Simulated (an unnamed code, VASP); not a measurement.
# Cross-check of Al2O3 between VASP and the unnamed code, part 2 of 2

Wanted: the spread between two codes on one cell, functional and k mesh. The cell is taken from a series of runs on this material, whose earlier steps may have relaxed, scaled, displaced or heated it; both programs get it as it stands.

VASP 6.6.1 and the unnamed code.

So far: The structure; the unnamed code: single point, HSE06.

### 3. VASP: single point, HSE06

Level of this step: HSE06; plane waves and PAW (Al, O) (VASP).

The same cell, functional and mesh now go to VASP, with its own data sets.

Lines of VASP's logs that name or quote its potential files are left out.

The run reads the wave functions of an earlier VASP run, which isn't shown here.

The input, INCAR:

```
SYSTEM = Al2O3
PREC = Accurate
ENCUT = 520
EDIFF = 1E-06
NELM = 100
ISMEAR = 0
SIGMA = 0.01
LREAL = .FALSE.
ALGO = Normal
LHFCALC = .TRUE.
AEXX = 0.25
GGA = PE
HFSCREEN = 0.208
LASPH = .TRUE.
NBANDS = 34
PRECFOCK = Fast
LORBIT = 11
LWAVE = .FALSE.
LCHARG = .FALSE.
KPAR = 8
ISIF = 2
```

The input, POSCAR:

```
Al2O3
1.0
    2.3976501670      1.3842839693      4.4541599196
   -2.3976501670      1.3842839693      4.4541599196
    0.0000000000     -2.7685679386      4.4541599197
Al O
4 6
Direct
    0.0000000000      0.0000000000      0.0000000000
    0.5000000000      0.5000000000      0.5000000000
    0.6936178942      0.6936178942      0.6936178942
    0.3063821058      0.3063821058      0.3063821058
    0.3962899200      0.1077812259      0.7210914213
    0.8922187741      0.2789085787      0.6037100800
    0.2789085787      0.6037100800      0.8922187741
    0.7210914213      0.3962899200      0.1077812259
    0.1077812259      0.7210914213      0.3962899200
    0.6037100800      0.8922187741      0.2789085787
```

The input, KPOINTS:

```
Automatic mesh
0
Gamma
4 4 4
0 0 0
```

The projector-augmented-wave data sets are Al and O (PBE family, release 64).

On the command line:

```sh
$ mpirun -np 8 vasp_std
```

Numbers of over 12 decimals in the logs are rounded to 6 here.

Output:

```text
[banner, memory and clock lines left out]
running    8 mpi-ranks, on    1 nodes
 distrk:  each k-point on    1 cores,    8 groups
 distr:  one band on    1 cores,    1 groups

 POSCAR found type information on POSCAR AlO
 POSCAR found :  2 types and      10 ions
|                                                                             |
|           W    W    AA    RRRRR   N    N  II  N    N   GGGG   !!!           |
|           W    W   A  A   R    R  NN   N  II  NN   N  G    G  !!!           |
|           W    W  A    A  R    R  N N  N  II  N N  N  G       !!!           |
|           W WW W  AAAAAA  RRRRR   N  N N  II  N  N N  G  GGG   !            |
|           WW  WW  A    A  R   R   N   NN  II  N   NN  G    G                |
|           W    W  A    A  R    R  N    N  II  N    N   GGGG   !!!           |
|                                                                             |
|     For optimal performance we recommend to set                             |
|       NCORE = 2 up to number-of-cores-per-socket                            |
|     NCORE specifies how many cores store one orbital (NPAR=cpu/NCORE).      |
|     This setting can greatly improve the performance of VASP for DFT.       |
|     The default, NCORE=1 might be grossly inefficient on modern             |
|     multi-core architectures or massively parallel machines. Do your        |
|     Unfortunately you need to use the default for GW and RPA                |
|     calculations (for HF NCORE is supported but not extensively tested      |
|     yet).                                                                   |
|                                                                             |

 LDA part: xc-table for (Slater+PW92), standard interpolation
 found WAVECAR, reading the header
 POSCAR, INCAR and KPOINTS ok, starting setup
 FFT: planning ... GRIDC
 FFT: planning ... GRID_SOFT
 FFT: planning ... GRID
 reading WAVECAR
 the WAVECAR file was read successfully
 initial charge from wavefunction
 entering main loop
       N       E                     dE             d eps       ncg     rms          rms(c)
DAV:   1    -0.895294974857E+02   -0.89529E+02   -0.20793E+00  1206   0.800E+00    0.142E+01
DAV:   2    -0.895451700298E+02   -0.15673E-01   -0.64987E-02  1166   0.144E+00    0.103E+01
DAV:   3    -0.895414394282E+02    0.37306E-02   -0.33242E-03  1208   0.322E-01    0.663E+00
DAV:   4    -0.895403192478E+02    0.11202E-02   -0.66574E-04  1206   0.140E-01    0.397E+00
DAV:   5    -0.895399406192E+02    0.37863E-03   -0.11212E-04  1208   0.713E-02    0.234E+00
DAV:   6    -0.895398099593E+02    0.13066E-03   -0.43012E-05  1184   0.486E-02    0.137E+00
DAV:   7    -0.895397682743E+02    0.41685E-04   -0.14440E-05  1168   0.275E-02    0.790E-01
DAV:   8    -0.895397548335E+02    0.13441E-04   -0.47256E-06  1152   0.149E-02    0.456E-01
DAV:   9    -0.895397507371E+02    0.40963E-05   -0.15556E-06   792   0.873E-03    0.267E-01
DAV:  10    -0.895397495937E+02    0.11435E-05   -0.84330E-07   684   0.671E-03    0.153E-01
DAV:  11    -0.895397494431E+02    0.15061E-06   -0.26333E-07   614   0.365E-03
   1 F= -.89539749E+02 E0= -.89539749E+02  d E =-.158649E-12
```

OUTCAR, selected parts (step 3):

```text
ion  position               nearest neighbor table
   1  0.000  0.000  0.000-   5 1.91  10 1.91   9 1.91   6 1.91   7 1.91   8 1.91   3 2.79   4 2.79
                             3 2.79   3 2.79   4 2.79   4 2.79
   2  0.500  0.500  0.500-   5 1.91  10 1.91   8 1.91   7 1.91   9 1.91   6 1.91   3 2.59   4 2.59
                             4 3.34   4 3.34   3 3.34   3 3.34   4 3.34   3 3.34
   3  0.694  0.694  0.694-   9 1.82   8 1.82   5 1.82   7 2.01  10 2.01   6 2.01   2 2.59   1 2.79
                             1 2.79   1 2.79   4 2.86   4 2.86   4 2.86   2 3.34   2 3.34   2 3.34
   4  0.306  0.306  0.306-   6 1.82   7 1.82  10 1.82   8 2.01   5 2.01   9 2.01   2 2.59   1 2.79
                             1 2.79   1 2.79   3 2.86   3 2.86   3 2.86   2 3.34   2 3.34   2 3.34
   5  0.396  0.108  0.721-   3 1.82   1 1.91   2 1.91   4 2.01
   6  0.892  0.279  0.604-   4 1.82   1 1.91   2 1.91   3 2.01
   7  0.279  0.604  0.892-   4 1.82   1 1.91   2 1.91   3 2.01
   8  0.721  0.396  0.108-   3 1.82   1 1.91   2 1.91   4 2.01
   9  0.108  0.721  0.396-   3 1.82   1 1.91   2 1.91   4 2.01
  10  0.604  0.892  0.279-   4 1.82   1 1.91   2 1.91   3 2.01

  LATTYP: Found a trigonal (rhomboedric) cell.
 ALAT       =     5.2444741415
 COS(alpha) =     0.5819793534

 Subroutine GETGRP returns: Found  6 space group operations
 (whereof  6 operations were pure point group operations)

The static configuration has the point symmetry S_6 .

 Found     14 irreducible k-points:

   k-points           NKPTS =     14   k-points in BZ     NKDIM =     64   number of bands    NBANDS=     34

   dimension x,y,z NGX =    40 NGY =   40 NGZ =   40
   dimension x,y,z NGXF=    80 NGYF=   80 NGZF=   80

   ENCUT  =  520.0 eV  38.22 Ry    6.18 a.u.   9.75  9.75  9.75*2*pi/ulx,y,z

   NELECT =      48.0000    total number of electrons

 k-points in reciprocal lattice and weights: Automatic mesh
   0.00000000  0.00000000  0.00000000       0.016
   0.25000000  0.00000000 -0.00000000       0.094
   0.50000000  0.00000000 -0.00000000       0.047
   0.25000000  0.25000000 -0.00000000       0.094
   0.50000000  0.25000000 -0.00000000       0.094
   0.50000000  0.00000000 -0.25000000       0.094
  -0.25000000  0.25000000  0.00000000       0.094
   0.50000000  0.50000000 -0.00000000       0.047
   0.25000000  0.25000000  0.25000000       0.031
[...]
-0.25000000  0.50000000  0.25000000       0.094
   0.50000000  0.50000000  0.50000000       0.016

  exchange ACFDT corr.  =         0.00000000  see jH, gK, PRB 81, 115126

 average (electrostatic) potential at core
       1 -68.2217       2 -68.3099       3 -68.2224       4 -68.2224       5 -61.5209
       6 -61.5209       7 -61.5209       8 -61.5209       9 -61.5209      10 -61.5209

 E-fermi :   4.2152

 k-point     1 :       0.0000    0.0000    0.0000
  band No.  band energies     occupation
    ...
     20       3.3580      2.00000
     21       3.3580      2.00000
     22       4.1587      2.00000
     23       4.1644      2.00000
     24       4.1644      2.00000
     25      12.1110      0.00000
     26      15.1264      0.00000
     27      17.1810      0.00000
     28      17.9761      0.00000
     29      17.9761      0.00000
    ...

 k-point     2 :       0.2500    0.0000   -0.0000
  band No.  band energies     occupation
    ...
     20       3.1272      2.00000
     21       3.2520      2.00000
     22       3.6726      2.00000
     23       4.0515      2.00000
     24       4.1275      2.00000
     25      13.3677      0.00000
     26      15.9578      0.00000
     27      16.2416      0.00000
     28      17.0137      0.00000
     29      17.3989      0.00000
    ...

 k-point     3 :       0.5000    0.0000   -0.0000
  band No.  band energies     occupation
    ...
     20       3.1360      2.00000
     21       3.1418      2.00000
     22       3.2428      2.00000
     23       3.9227      2.00000
     24       3.9346      2.00000
     25      15.3179      0.00000
     26      15.4674      0.00000
     27      15.6917      0.00000
     28      15.8779      0.00000
     29      17.8791      0.00000
    ...

  Total        0.1717792      0.1717792      0.5107220     -0.0000001     -0.0000000      0.0000000
  in kB        3.1027948      3.1027948      9.2250157     -0.0000021     -0.0000000      0.0000000
  external PRESSURE =       5.1435351 kB  Pullay stress =       0.0000000 kB

  energy-cutoff  :      520.00
  volume of cell :       88.70
      direct lattice vectors                 reciprocal lattice vectors
     2.397650167  1.384283969  4.454159920     0.208537512  0.120399189  0.074836409
    -2.397650167  1.384283969  4.454159920    -0.208537512  0.120399189  0.074836409
     0.000000000 -2.768567939  4.454159920     0.000000000 -0.240798377  0.074836409

 POSITION                                       TOTAL-FORCE (eV/Angst)
 -----------------------------------------------------------------------------------
      0.00000      0.00000      0.00000        -0.000000      0.000000     -0.000000
      0.00000      0.00000      6.68124        -0.000000      0.000000     -0.000000
      0.00000      0.00000      9.26846        -0.000000     -0.000000     -0.040567
      0.00000      0.00000      4.09402        -0.000000      0.000000      0.040567
      0.69174     -1.29861      5.45707        -0.013075      0.034048     -0.059847
      1.47050     -0.05024      7.90541        -0.036024      0.005701      0.059847
     -0.77876     -1.24837      7.90541         0.022949      0.028347      0.059847
      0.77876      1.24837      5.45707        -0.022949     -0.028347     -0.059847
     -1.47050      0.05024      5.45707         0.036024     -0.005701     -0.059847
     -0.69174      1.29861      7.90541         0.013075     -0.034048      0.059847
 -----------------------------------------------------------------------------------
    total drift:                               -0.000000      0.000000     -0.000017

  FREE ENERGIE OF THE ION-ELECTRON SYSTEM (eV)
  ---------------------------------------------------
  free  energy   TOTEN  =       -89.5397494431 eV

  energy  without entropy=      -89.5397494431  energy(sigma->0) =      -89.53974944

 total charge
# of ion       s       p       d       tot
------------------------------------------
    1        0.345   0.409   0.000   0.753
    2        0.333   0.390   0.000   0.724
    3        0.366   0.431   0.000   0.796
    4        0.366   0.431   0.000   0.796
    5        1.555   3.663   0.000   5.217
    6        1.555   3.663   0.000   5.217
    7        1.555   3.663   0.000   5.217
    8        1.555   3.663   0.000   5.217
    9        1.555   3.663   0.000   5.217
   10        1.555   3.663   0.000   5.217
--------------------------------------------------
tot         10.737  23.637   0.000  34.374

[... 3 further parts left out ...]
```

The run ends at a pressure of 0.51 GPa, with forces up to 0.070 eV/Å.

### 4. Side by side

Known differences besides the potentials themselves: exact exchange at q = 0 is treated differently, which shows on coarse meshes; VASP keeps PBE cores, the unnamed code makes them for the functional; fixed occupations in the unnamed code, narrow Gaussian smearing in VASP; the cutoff is 650 eV in the unnamed code and 520 eV in VASP; VASP takes a coarser grid for exact exchange (PRECFOCK = Fast). Total energies have different zeros and are not compared.

Both answers:

| quantity | unnamed code | VASP | difference |
| --- | --- | --- | --- |
| gap on the k mesh (eV) | 7.964 | 7.942 | +0.022 |

A gap on the mesh is an upper bound, since the band edges may lie between its points.

### 5. Results

* difference in gap on the k mesh (single point, HSE06): 0.022 eV

What this shows: The difference in gap on the k mesh is 0.022 eV (single point, HSE06), within the 0.08 eV picked in this series as the mark of a large difference. Such differences can come from data sets, numerical settings and the points named under the comparisons, not from the functional's error against experiment.

[Lines on the potential files, build, host, timing and source positions are cut from VASP's logs without a mark.]

[Logs are printed without paths, hosts, clocks, repeated set-up lines and the standing remarks that a program may print on its own settings, such as how far it seeks lower states.]

[Hosts, paths, dates, database ids (printed as entryN), source tags and the programs' standing remarks are cut or masked in the printed files.]

[VASP runs that did not converge can be left out without a line of their own.]
